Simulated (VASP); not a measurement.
# SnAs (Fm-3m) in VASP: notebook, part 2 of 2

VASP 6.6.1. Earlier steps stand in the parts before.

### 3 Relaxation of cell and atoms, PBE

This run uses another cell than the first one, of 24.52 Å³/atom, 1.070 times its volume.

INCAR

```
PREC = Accurate
ENCUT = 520
EDIFF = 1E-7
ISMEAR = 0
SIGMA = 0.1
LREAL = F
LASPH = T
NELM = 120
ALGO = Normal
ISIF = 3
LWAVE = F
LCHARG = F
GGA = PE
IBRION = 2
NSW = 60
EDIFFG = -0.005
POTIM = 0.3
```

KPOINTS

```
regular mesh
0
Gamma
  8 8 8
```

POSCAR

```
SnAs                                    
1.0
    0.0000000000      2.9051397586      2.9051397586
    2.9051397586     -0.0000000000      2.9051397586
    2.9051397586      2.9051397586     -0.0000000000
  Sn              As            
     1     1
Direct
     0.0000000000000000    0.0000000000000000    0.0000000000000000
     0.5000000000000000    0.5000000000000000    0.5000000000000000
```

Potentials or basis: VASP PAW PBE potentials, release 64 (Sn_d, As).

On the command line:

```bash
$ cat potpaw_PBE.64/Sn_d/POTCAR potpaw_PBE.64/As/POTCAR > POTCAR
$ mpirun -np 1 vasp_std > vasp.out
```

OUTCAR:

```text
PREC = Accurate
   ENCUT = 520
   EDIFF = 1E-7
   ISMEAR = 0
   LREAL = F
   LASPH = T
   NELM = 120
   ISIF = 3
   GGA = PE
   IBRION = 2
   NSW = 60
   EDIFFG = -0.005
   POTIM = 0.3

 ion  position               nearest neighbor table
   1  0.000  0.000  0.000-   2 2.91   2 2.91   2 2.91   2 2.91   2 2.91   2 2.91
   2  0.500  0.500  0.500-   1 2.91   1 2.91   1 2.91   1 2.91   1 2.91   1 2.91

  LATTYP: Found a face centered cubic cell.
 ALAT       =     5.8102795172

  Lattice vectors:

 A1 = (   0.0000000000,   2.9051397586,   2.9051397586)
 A2 = (   2.9051397586,   0.0000000000,   2.9051397586)
 A3 = (   2.9051397586,   2.9051397586,   0.0000000000)

Analysis of symmetry for initial positions (statically):
=====================================================================
 Subroutine PRICEL returns:
 Original cell was already a primitive cell.

 Routine SETGRP: Setting up the symmetry group for a
 face centered cubic supercell.

 Subroutine GETGRP returns: Found 48 space group operations
 (whereof 48 operations were pure point group operations)
 out of a pool of 48 trial point group operations.

The static configuration has the point symmetry O_h .

Analysis of symmetry for dynamics (positions and initial velocities):
=====================================================================
 Subroutine PRICEL returns:
 Original cell was already a primitive cell.

 Routine SETGRP: Setting up the symmetry group for a
 face centered cubic supercell.

 Subroutine GETGRP returns: Found 48 space group operations
 (whereof 48 operations were pure point group operations)
 out of a pool of 48 trial point group operations.

The dynamic configuration has the point symmetry O_h .

 Subroutine INISYM returns: Found 48 space group operations
 (whereof 48 operations are pure point group operations),
 and found     1 'primitive' translations

----------------------------------------------------------------------------------------

                                     Primitive cell

  volume of cell :      49.0378

  direct lattice vectors                    reciprocal lattice vectors
     0.000000000  2.905139759  2.905139759    -0.172108759  0.172108759  0.172108759
     2.905139759  0.000000000  2.905139759     0.172108759 -0.172108759  0.172108759
     2.905139759  2.905139759  0.000000000     0.172108759  0.172108759 -0.172108759

  length of vectors
     4.108488047  4.108488047  4.108488047     0.298101116  0.298101116  0.298101116

  position of ions in fractional coordinates (direct lattice)
     0.000000000  0.000000000  0.000000000
     0.500000000  0.500000000  0.500000000

  ion indices of the primitive-cell ions
   primitive index   ion index
                 1           1
                 2           2

----------------------------------------------------------------------------------------

 KPOINTS: regular mesh

Automatic generation of k-mesh.
 Grid dimensions read from file:
 generate k-points for:    8    8    8

[... 108 lines left out ...]
  ext. energy  EPLUGINS =         0.00000000
  ---------------------------------------------------
  free energy    TOTEN  =        -8.60673579 eV

  energy without entropy =       -8.60087112  energy(sigma->0) =       -8.60380346

------------------------ aborting loop because EDIFF is reached ----------------------------------------

  FORCE on cell =-STRESS in cart. coord.  units (eV):
  Direction    XX          YY          ZZ          XY          YZ          ZX
  --------------------------------------------------------------------------------------
  -------------------------------------------------------------------------------------
  Total       -0.0117996     -0.0117996     -0.0117996      0.0000000      0.0000000     -0.0000000
  in kB       -0.3855195     -0.3855195     -0.3855195      0.0000000      0.0000000     -0.0000000
  external PRESSURE =      -0.3855195 kB  Pullay stress =       0.0000000 kB

 VOLUME and BASIS-vectors are now :
 -----------------------------------------------------------------------------
  energy-cutoff  :      520.00
  volume of cell :       49.04
      direct lattice vectors                 reciprocal lattice vectors
     0.000000000  2.905139759  2.905139759    -0.172108759  0.172108759  0.172108759
     2.905139759  0.000000000  2.905139759     0.172108759 -0.172108759  0.172108759
     2.905139759  2.905139759  0.000000000     0.172108759  0.172108759 -0.172108759

 POSITION                                       TOTAL-FORCE (eV/Angst)
 -----------------------------------------------------------------------------------
      0.00000      0.00000      0.00000        -0.000000      0.000000      0.000000
      2.90514      2.90514      2.90514         0.000000     -0.000000     -0.000000
 -----------------------------------------------------------------------------------
    total drift:                                0.000000     -0.000000     -0.000000

  FREE ENERGIE OF THE ION-ELECTRON SYSTEM (eV)
  ---------------------------------------------------
  free  energy   TOTEN  =        -8.6067357877 eV

  energy  without entropy=       -8.6008711230  energy(sigma->0) =       -8.60380346

--------------------------------------- Ionic step        2  -------------------------------------------

 number of electron      18.9999993 magnetization

 Free energy of the ion-electron system (eV)
  ---------------------------------------------------
  ext. energy  EPLUGINS =         0.00000000
  ---------------------------------------------------
  free energy    TOTEN  =        -8.60673596 eV

  energy without entropy =       -8.60086573  energy(sigma->0) =       -8.60380084

 E-fermi :   6.4230     XC(G=0): -10.1099

 val. band max:        6.3017317779   @ k =   0.3750   0.2500   0.1250
 cond. band min:       6.4368268247   @ k =   0.3750   0.1250   0.0000
 fundamental gap:      0.1350950468
 Fermi energy:         6.4229987826

 k-point     1 :       0.0000    0.0000    0.0000
  band No.  band energies     occupation
      1     -15.0146      2.00000
      2     -15.0146      2.00000
      3     -15.0075      2.00000
      4     -15.0075      2.00000
      5     -15.0075      2.00000
      6      -6.2893      2.00000
      7       3.5939      2.00000
      8       5.5109      2.00000
      9       5.5109      2.00000
     10       5.5109      2.00000
     11      11.8340      0.00000
     12      11.8340      0.00000
     13      11.8340      0.00000
[... 354 lines left out ...]
  band No.  band energies     occupation
      1     -15.0335      2.00000
      2     -15.0195      2.00000
      3     -15.0005      2.00000
      4     -14.9944      2.00000
      5     -14.9863      2.00000
      6      -4.0489      2.00000
      7      -1.2260      2.00000
      8       3.3486      2.00000
      9       3.8545      2.00000
     10       7.1501      0.00000
     11       8.1121      0.00000
     12      11.0839      0.00000
     13      12.2362      0.00000

 [... further k-points ...]

------------------------ aborting loop because EDIFF is reached ----------------------------------------

  FORCE on cell =-STRESS in cart. coord.  units (eV):
  Direction    XX          YY          ZZ          XY          YZ          ZX
  --------------------------------------------------------------------------------------
  -------------------------------------------------------------------------------------
  Total        0.0054676      0.0054676      0.0054676      0.0000000      0.0000000     -0.0000000
  in kB        0.1787296      0.1787296      0.1787296      0.0000000      0.0000000     -0.0000000
  external PRESSURE =       0.1787296 kB  Pullay stress =       0.0000000 kB

 VOLUME and BASIS-vectors are now :
 -----------------------------------------------------------------------------
  energy-cutoff  :      520.00
  volume of cell :       49.01
      direct lattice vectors                 reciprocal lattice vectors
    -0.000000000  2.904643639  2.904643639    -0.172138156  0.172138156  0.172138156
     2.904643639  0.000000000  2.904643639     0.172138156 -0.172138156  0.172138156
     2.904643639  2.904643639 -0.000000000     0.172138156  0.172138156 -0.172138156

 POSITION                                       TOTAL-FORCE (eV/Angst)
 -----------------------------------------------------------------------------------
      2.90464      0.00000      2.90464        -0.000000     -0.000000     -0.000000
      2.90464      2.90464      2.90464         0.000000      0.000000      0.000000
 -----------------------------------------------------------------------------------
    total drift:                                0.000000     -0.000000      0.000000

  FREE ENERGIE OF THE ION-ELECTRON SYSTEM (eV)
  ---------------------------------------------------
  free  energy   TOTEN  =        -8.6067359560 eV

  energy  without entropy=       -8.6008657320  energy(sigma->0) =       -8.60380084

 reached required accuracy - stopping structural energy minimisation
```

OSZICAR:

```text
N       E                     dE             d eps       ncg     rms          rms(c)
DAV:   1     0.114722314320E+03    0.11472E+03   -0.93779E+03   759   0.176E+03
DAV:   2     0.799484308612E+00   -0.11392E+03   -0.11185E+03   779   0.384E+02
DAV:   3    -0.848033169177E+01   -0.92798E+01   -0.89933E+01   939   0.976E+01
[... 13 lines left out ...]
DAV:   2    -0.860674286771E+01    0.32831E-04   -0.55082E-05   919   0.148E-01    0.158E-02
DAV:   3    -0.860673522864E+01    0.76391E-05   -0.24414E-05   927   0.900E-02    0.222E-03
DAV:   4    -0.860673555861E+01   -0.32996E-06   -0.80069E-07   811   0.117E-02    0.112E-03
DAV:   5    -0.860673587847E+01   -0.31986E-06   -0.53102E-08   407   0.275E-03    0.239E-04
DAV:   6    -0.860673595602E+01   -0.77548E-07   -0.20093E-08   407   0.251E-03
   2 F= -.86067360E+01 E0= -.86038008E+01  d E =-.168292E-06
```

CONTCAR:

```text
SnAs
   1.00000000000000
    -0.0000000000000000    2.9046436390491648    2.9046436390491648
     2.9046436390491648    0.0000000000000000    2.9046436390491648
     2.9046436390491648    2.9046436390491648   -0.0000000000000000
  Sn              As
     1     1
Direct
     0.0000000000000000    1.0000000000000000    0.0000000000000000
     0.5000000000000000    0.5000000000000000    0.5000000000000000

  0.00000000E+00  0.00000000E+00  0.00000000E+00
  0.00000000E+00  0.00000000E+00  0.00000000E+00
```

It took 24 s on 1 thread of Intel Xeon Platinum 8488C (Sapphire Rapids), shared host; peak memory 0.18 GiB.

What came out:

```
Free energy                            : -8.6067 eV
Relaxed volume                         : 24.51 Å³/atom
Relaxed cell                           : a = 4.108 Å, b = 4.108 Å, c = 4.108 Å, α = 60.00°, β = 60.00°, γ = 60.00°
Space group after relaxing (to 0.05 Å) : Fm-3m (No. 225)
Energy gained by relaxing              : 0.0 meV/atom
Ionic steps                            : 2
Pressure after relaxing                : 0.0 GPa
Band gap on the k mesh                 : none (metal or under the smearing width)
```

Final structure:
```yaml
crystal:
  lattice:
    - [0.00000, 2.90464, 2.90464]
    - [2.90464, 0.00000, 2.90464]
    - [2.90464, 2.90464, 0.00000]
  atoms:
    - { symbol: Sn, position: [0.00000, 0.00000, 0.00000] }
    - { symbol: As, position: [0.50000, 0.50000, 0.50000] }
```

Levels at points of the mesh, in eV from the Fermi level:
```csv
k point,band 6,band 7,band 8,band 9,band 10,band 11,band 12,band 13
"(0.00, 0.00, 0.00)",-12.71,-2.83,-0.91,-0.91,-0.91,5.41,5.41,5.41
"(0.50, 0.00, 0.00)",-10.77,-8.13,-0.45,-0.45,0.98,1.50,1.50,2.30
"(0.50, 0.50, 0.00)",-10.28,-5.44,-5.40,-3.00,-3.00,2.99,7.33,7.33
```
